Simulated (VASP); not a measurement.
# LaMgCu2 (P6_3/mmc) in VASP: a series of runs, part 2 of 2

VASP 6.6.1. The steps go on from the part before.

## Step 3: Single point, r2SCAN

Contents of POSCAR:

```
LaMgCu2
1.0
    4.5336297561      0.0000000000      0.0000000000
   -2.2668148781      3.9262385402      0.0000000000
    0.0000000000      0.0000000000      9.4111051480
Cu La Mg
4 2 2
Direct
    0.3333333333      0.6666666667      0.5571666395
    0.6666666667      0.3333333333      0.0571666395
    0.6666666667      0.3333333333      0.4428333605
    0.3333333333      0.6666666667      0.9428333605
    0.6666666667      0.3333333333      0.7500000000
    0.3333333333      0.6666666667      0.2500000000
    0.0000000000      0.0000000000      0.5000000000
    0.0000000000      0.0000000000      0.0000000000
```

Contents of INCAR.step1:

```
SYSTEM = LaMgCu2
  PREC = Accurate
  ENCUT = 520
  ISMEAR = 0
  SIGMA = 0.05
  LREAL = .False.
  LASPH = .True.
  NELM = 100
  NBANDS = 45
  GGA = PE
  ALGO = Normal
  EDIFF = 1E-4
  LWAVE = .True.
  LCHARG = .False.
```

Contents of INCAR.step2:

```
SYSTEM = LaMgCu2
  PREC = Accurate
  ENCUT = 520
  EDIFF = 1E-6
  ISMEAR = 0
  SIGMA = 0.05
  LREAL = .False.
  LASPH = .True.
  NELM = 100
  ALGO = Normal
  ISIF = 2
  LWAVE = .False.
  LCHARG = .False.
  METAGGA = R2SCAN
  LMIXTAU = .True.
  NBANDS = 45
  ISTART = 1
```

Contents of KPOINTS:

```
regular mesh
0
Gamma
  9 9 4
  0 0 0
```

Potentials or basis: VASP PAW PBE potentials, release 64 (Cu, La, Mg).

Launch:

```
$ cat potpaw_PBE.64/Cu/POTCAR potpaw_PBE.64/La/POTCAR potpaw_PBE.64/Mg/POTCAR > POTCAR
$ cp INCAR.step1 INCAR
$ mpirun -np 1 vasp_std > vasp.out
$ cp INCAR.step2 INCAR
$ mpirun -np 1 vasp_std > vasp.out
```

OUTCAR:

```text
SYSTEM = LaMgCu2
   PREC = Accurate
   ENCUT = 520
   EDIFF = 1E-6
   ISMEAR = 0
   LREAL = .False.
   LASPH = .True.
   NELM = 100
   ISIF = 2
   METAGGA = R2SCAN
   ISTART = 1

 ion  position               nearest neighbor table
   1  0.333  0.667  0.557-   7 2.67   7 2.67   7 2.67   6 2.89   5 3.19   5 3.19   5 3.19
   2  0.667  0.333  0.057-   8 2.67   8 2.67   8 2.67   5 2.89   6 3.19   6 3.19   6 3.19
   3  0.667  0.333  0.443-   7 2.67   7 2.67   7 2.67   5 2.89   6 3.19   6 3.19   6 3.19
   4  0.333  0.667  0.943-   8 2.67   8 2.67   8 2.67   6 2.89   5 3.19   5 3.19   5 3.19
   5  0.667  0.333  0.750-   2 2.89   3 2.89   1 3.19   4 3.19   1 3.19   4 3.19   1 3.19   4 3.19
                             7 3.52   8 3.52   7 3.52   8 3.52   7 3.52   8 3.52
   6  0.333  0.667  0.250-   1 2.89   4 2.89   2 3.19   3 3.19   2 3.19   3 3.19   3 3.19   2 3.19
                             7 3.52   8 3.52   7 3.52   8 3.52   7 3.52   8 3.52
   7  0.000  0.000  0.500-   1 2.67   3 2.67   3 2.67   1 2.67   3 2.67   1 2.67   5 3.52   6 3.52
                             5 3.52   6 3.52   6 3.52   5 3.52
   8  0.000  0.000  0.000-   2 2.67   4 2.67   2 2.67   4 2.67   2 2.67   4 2.67   5 3.52   6 3.52
                             5 3.52   6 3.52   6 3.52   5 3.52

  LATTYP: Found a hexagonal cell.
 ALAT       =     4.5336297561
 C/A-ratio  =     2.0758433428

  Lattice vectors:

 A1 = (   4.5336297561,   0.0000000000,   0.0000000000)
 A2 = (  -2.2668148781,   3.9262385402,   0.0000000000)
 A3 = (   0.0000000000,   0.0000000000,   9.4111051480)

Analysis of symmetry for initial positions (statically):
=====================================================================
 Subroutine PRICEL returns:
 Original cell was already a primitive cell.

 Routine SETGRP: Setting up the symmetry group for a
 hexagonal supercell.

 Subroutine GETGRP returns: Found 24 space group operations
 (whereof 12 operations were pure point group operations)
 out of a pool of 24 trial point group operations.

The static configuration has the point symmetry D_3d.
 The point group associated with its full space group is D_6h.

Analysis of symmetry for dynamics (positions and initial velocities):
=====================================================================
 Subroutine PRICEL returns:
 Original cell was already a primitive cell.

 Routine SETGRP: Setting up the symmetry group for a
 hexagonal supercell.

 Subroutine GETGRP returns: Found 24 space group operations
 (whereof 12 operations were pure point group operations)
 out of a pool of 24 trial point group operations.

The dynamic configuration has the point symmetry D_3d.
 The point group associated with its full space group is D_6h.

 Subroutine INISYM returns: Found 24 space group operations
 (whereof 12 operations are pure point group operations),
 and found     1 'primitive' translations

----------------------------------------------------------------------------------------

                                     Primitive cell

  volume of cell :     167.5187

  direct lattice vectors                    reciprocal lattice vectors
     4.533629756  0.000000000  0.000000000     0.220573813  0.127348350  0.000000000
    -2.266814878  3.926238540  0.000000000     0.000000000  0.254696700  0.000000000
     0.000000000  0.000000000  9.411105148     0.000000000  0.000000000  0.106257446

  length of vectors
     4.533629756  4.533629756  9.411105148     0.254696700  0.254696700  0.106257446

  position of ions in fractional coordinates (direct lattice)
[... 75 lines left out ...]
   total plane-waves  NPLWV =  90720
   dimension x,y,z NGX =    36 NGY =   36 NGZ =   70
   dimension x,y,z NGXF=    72 NGYF=   72 NGZF=  140
   ions per type =               4   2   2
   NGX,Y,Z   is equivalent  to a cutoff of  13.20, 13.20, 12.37 a.u.
   NGXF,Y,Z  is equivalent  to a cutoff of  26.40, 26.40, 24.73 a.u.
 SYSTEM =  LaMgCu2
   PREC   = accura    normal or accurate (medium, high low for compatibility)
   ISTART =      1    job   : 0-new  1-cont  2-samecut
   ICHARG =      0    charge: 1-file 2-atom 10-const
   ISPIN  =      1    spin polarized calculation?
   LNONCOLLINEAR =      F non collinear calculations
   LSORBIT =      F    spin-orbit coupling
   LASPH  =      T    aspherical Exc in radial PAW
   ENCUT  =  520.0 eV  38.22 Ry    6.18 a.u.   8.43  8.43 17.50*2*pi/ulx,y,z
   NELM   =    100;   NELMIN=  2; NELMDL=  0     # of ELM steps
   EDIFF  = 0.1E-05   stopping-criterion for ELM
   LREAL  =      F    real-space projection
   EDIFFG = 0.1E-04   stopping-criterion for IOM
   NSW    =      0    number of steps for IOM
   IBRION =     -1    ionic relax: 0-MD 1-quasi-New 2-CG
   NFREE  =      0    steps in history (QN), initial steepest desc. (CG)
   ISIF   =      2    stress and relaxation
   ISYM   =      2    0-nonsym 1-usesym 2-fastsym
   POTIM  = 0.5000    time-step for ionic-motion
   TEBEG  =    0.0;   TEEND  =   0.0 temperature during run
   PSTRESS=    0.0 pullay stress
   NELECT =      70.0000    total number of electrons
   NUPDOWN=      -1.0000    fix difference up-down
   EMIN   =  10.00;   EMAX   =-10.00  energy-range for DOS
   EFERMI =   0.00;   METHOD = LEGACY
   ISMEAR =     0;   SIGMA  =   0.05  broadening in eV -4-tet -1-fermi 0-gaus
   EFERMI_NEDOS =   21; number of points for ismear=-14 and -15
   IALGO  =     38    algorithm
   IMIX   =      4    mixing-type and parameters
     AMIX     =   0.40;   BMIX     =  1.00
     AMIX_MAG =   1.60;   BMIX_MAG =  1.00
  volume/ion in A,a.u.               =      20.94       141.31
  Fermi-wavevector in a.u.,A,eV,Ry     =   1.223920  2.312874 20.381260  1.497980
  Thomas-Fermi vector in A             =   2.359013
   LORBIT       =      0    0 simple, 1 ext, 2 COOP (PROOUT), +10 PAW based schemes
   METAGGA = R2SCAN    functional components
   LHFCALC =     F    Hartree Fock is set to
   AEXX    =    0.0000 exact exchange contribution
   IVDW    =     0    specifies the selected vdW correction
   LEPSILON=     F    determine dielectric tensor
   LRPA    =     F    only Hartree local field effects (RPA)
 non-spin polarized calculation
 Gauss-broadening in eV      SIGMA  =   0.05
  energy-cutoff  :      520.00
  volume of cell :      167.52
 maximum number of plane-waves:      4558
 NGX is ok and might be reduce to    36
   NGX = 17   NGY = 17   NGZ = 35

 number of electron      70.0000071 magnetization

 Free energy of the ion-electron system (eV)
  ---------------------------------------------------
  ext. energy  EPLUGINS =         0.00000000
  ---------------------------------------------------
  free energy    TOTEN  =      -112.35090745 eV

  energy without entropy =     -112.34347882  energy(sigma->0) =     -112.34719313

 E-fermi :   6.2206     XC(G=0): -10.8784

 val. band max:        6.2036143887   @ k =   0.1111   0.1111   0.2500
 cond. band min:       6.2231786530   @ k =   0.2222   0.0000   0.0000
 fundamental gap:      0.0195642643
 Fermi energy:         6.2205650847

 k-point     1 :       0.0000    0.0000    0.0000
  band No.  band energies     occupation
      1     -27.6618      2.00000
      2     -27.6584      2.00000
      3     -11.1764      2.00000
      4     -11.0633      2.00000
      5     -10.8555      2.00000
      6     -10.8555      2.00000
[... 1141 lines left out ...]
     44       8.6136      0.00000
     45       8.6171      0.00000

 [... further k-points ...]

------------------------ aborting loop because EDIFF is reached ----------------------------------------

  FORCE on cell =-STRESS in cart. coord.  units (eV):
  Direction    XX          YY          ZZ          XY          YZ          ZX
  --------------------------------------------------------------------------------------
  -------------------------------------------------------------------------------------
  Total       -0.0609998     -0.0609998     -0.0375035      0.0000000     -0.0000000     -0.0000000
  in kB       -0.5834124     -0.5834124     -0.3586898      0.0000000     -0.0000000     -0.0000000
  external PRESSURE =      -0.5085049 kB  Pullay stress =       0.0000000 kB

 VOLUME and BASIS-vectors are now :
 -----------------------------------------------------------------------------
  energy-cutoff  :      520.00
  volume of cell :      167.52
      direct lattice vectors                 reciprocal lattice vectors
     4.533629756  0.000000000  0.000000000     0.220573813  0.127348350  0.000000000
    -2.266814878  3.926238540  0.000000000     0.000000000  0.254696700  0.000000000
     0.000000000  0.000000000  9.411105148     0.000000000  0.000000000  0.106257446

 POSITION                                       TOTAL-FORCE (eV/Angst)
 -----------------------------------------------------------------------------------
     -0.00000      2.61749      5.24355        -0.000000      0.000000      0.007141
      2.26681      1.30875      0.53800         0.000000      0.000000      0.007141
      2.26681      1.30875      4.16755         0.000000     -0.000000     -0.007141
     -0.00000      2.61749      8.87310        -0.000000      0.000000     -0.007141
      2.26681      1.30875      7.05833         0.000000     -0.000000      0.000000
     -0.00000      2.61749      2.35278        -0.000000      0.000000      0.000000
      0.00000      0.00000      4.70555        -0.000000      0.000000      0.000000
      0.00000      0.00000      0.00000        -0.000000      0.000000      0.000000
 -----------------------------------------------------------------------------------
    total drift:                               -0.000000      0.000000     -0.000000

  FREE ENERGIE OF THE ION-ELECTRON SYSTEM (eV)
  ---------------------------------------------------
  free  energy   TOTEN  =      -112.3509074459 eV

  energy  without entropy=     -112.3434788199  energy(sigma->0) =     -112.34719313
```

Run time: 12 min. Hardware: 1 thread of Intel Xeon 6975P-C (Granite Rapids), shared host; peak memory 0.5 GiB.

Results:

```yaml
Free_energy: -112.3509 eV
Pressure: -0.1 GPa
Largest_force: 0.007 eV/Å
Band_gap_on_the_k_mesh: zero (bands 35 and 36 overlap by 1.07 eV)
```

Forces on the atoms (eV/Å):
```
Cu   0.000  0.000  0.007
Cu   0.000  0.000  0.007
Cu   0.000  0.000 -0.007
Cu   0.000  0.000 -0.007
La   0.000  0.000  0.000
La   0.000  0.000  0.000
Mg   0.000  0.000  0.000
Mg   0.000  0.000  0.000
```

Caveat: the PAW data sets were made with another functional, which shifts forces and pressure a little; spin-orbit coupling is left out, which moves the levels of the heavy elements.

## Step 4: Single point, r2SCAN

POSCAR is that of step 3.

Contents of INCAR.step1:

```
PREC = Accurate
ENCUT = 520
ISMEAR = 0
SIGMA = 0.05
LREAL = False
LASPH = True
NELM = 80
NBANDS = 45
GGA = PE
ALGO = Normal
EDIFF = 1E-4
LWAVE = True
LCHARG = False
```

Contents of INCAR.step2:

```
PREC = Accurate
ENCUT = 520
EDIFF = 1E-6
ISMEAR = 0
SIGMA = 0.05
LREAL = False
LASPH = True
NELM = 80
ALGO = Normal
ISIF = 2
LWAVE = False
LCHARG = False
METAGGA = R2SCAN
LMIXTAU = True
NBANDS = 45
ISTART = 1
```

Contents of KPOINTS:

```
Automatic mesh
0
Gamma
  9 9 4
```

Potentials or basis: VASP PAW PBE potentials, release 64 (Cu, La, Mg).

Launch:

```
$ cat potpaw_PBE.64/Cu/POTCAR potpaw_PBE.64/La/POTCAR potpaw_PBE.64/Mg/POTCAR > POTCAR
$ cp INCAR.step1 INCAR
$ mpirun -np 1 vasp_std > vasp.out
$ cp INCAR.step2 INCAR
$ mpirun -np 1 vasp_std > vasp.out
```

OUTCAR:

```text
PREC = Accurate
   ENCUT = 520
   EDIFF = 1E-6
   ISMEAR = 0
   LREAL = False
   LASPH = True
   NELM = 80
   ISIF = 2
   METAGGA = R2SCAN
   ISTART = 1

 ion  position               nearest neighbor table
   1  0.333  0.667  0.557-   7 2.67   7 2.67   7 2.67   6 2.89   5 3.19   5 3.19   5 3.19
   2  0.667  0.333  0.057-   8 2.67   8 2.67   8 2.67   5 2.89   6 3.19   6 3.19   6 3.19
   3  0.667  0.333  0.443-   7 2.67   7 2.67   7 2.67   5 2.89   6 3.19   6 3.19   6 3.19
   4  0.333  0.667  0.943-   8 2.67   8 2.67   8 2.67   6 2.89   5 3.19   5 3.19   5 3.19
[... 1375 lines left out ...]
  Total       -0.0609998     -0.0609998     -0.0375035      0.0000000     -0.0000000     -0.0000000
  in kB       -0.5834124     -0.5834124     -0.3586898      0.0000000     -0.0000000     -0.0000000
  external PRESSURE =      -0.5085049 kB  Pullay stress =       0.0000000 kB

 VOLUME and BASIS-vectors are now :
 -----------------------------------------------------------------------------
  energy-cutoff  :      520.00
  volume of cell :      167.52
      direct lattice vectors                 reciprocal lattice vectors
     4.533629756  0.000000000  0.000000000     0.220573813  0.127348350  0.000000000
    -2.266814878  3.926238540  0.000000000     0.000000000  0.254696700  0.000000000
     0.000000000  0.000000000  9.411105148     0.000000000  0.000000000  0.106257446

 POSITION                                       TOTAL-FORCE (eV/Angst)
 -----------------------------------------------------------------------------------
     -0.00000      2.61749      5.24355        -0.000000      0.000000      0.007141
      2.26681      1.30875      0.53800         0.000000      0.000000      0.007141
      2.26681      1.30875      4.16755         0.000000     -0.000000     -0.007141
     -0.00000      2.61749      8.87310        -0.000000      0.000000     -0.007141
      2.26681      1.30875      7.05833         0.000000     -0.000000      0.000000
     -0.00000      2.61749      2.35278        -0.000000      0.000000      0.000000
      0.00000      0.00000      4.70555        -0.000000      0.000000      0.000000
      0.00000      0.00000      0.00000        -0.000000      0.000000      0.000000
 -----------------------------------------------------------------------------------
    total drift:                               -0.000000      0.000000     -0.000000

  FREE ENERGIE OF THE ION-ELECTRON SYSTEM (eV)
  ---------------------------------------------------
  free  energy   TOTEN  =      -112.3509074459 eV

  energy  without entropy=     -112.3434788199  energy(sigma->0) =     -112.34719313
```

Wall time 12 min (1 thread of Intel Xeon 6975P-C (Granite Rapids), shared host); peak memory 0.49 GiB.

Results:

* Free energy: -112.3509 eV
* Pressure: -0.1 GPa
* Largest force: 0.007 eV/Å
* Band gap on the k mesh: zero (bands 35 and 36 overlap by 1.07 eV)

Forces in eV/Å, atoms in the order of the input:
```
Cu   0.000  0.000  0.007
Cu   0.000  0.000  0.007
Cu   0.000  0.000 -0.007
Cu   0.000  0.000 -0.007
La   0.000  0.000  0.000
La   0.000  0.000  0.000
Mg   0.000  0.000  0.000
Mg   0.000  0.000  0.000
```

Levels at points of the mesh, in eV from the Fermi level:
```csv
k point,band 31,band 32,band 33,band 34,band 35,band 36,band 37,band 38,band 39,band 40
"(0.00, 0.00, 0.00)",-2.68,-1.09,0.52,0.67,0.67,0.95,0.95,0.98,0.98,1.89
"(0.00, 0.00, 0.50)",-1.99,-1.99,0.62,0.62,0.62,0.62,1.49,1.49,1.83,1.83
```

Caveat: the PAW data sets were made with another functional, which shifts forces and pressure a little; spin-orbit coupling is left out, which moves the levels of the heavy elements.
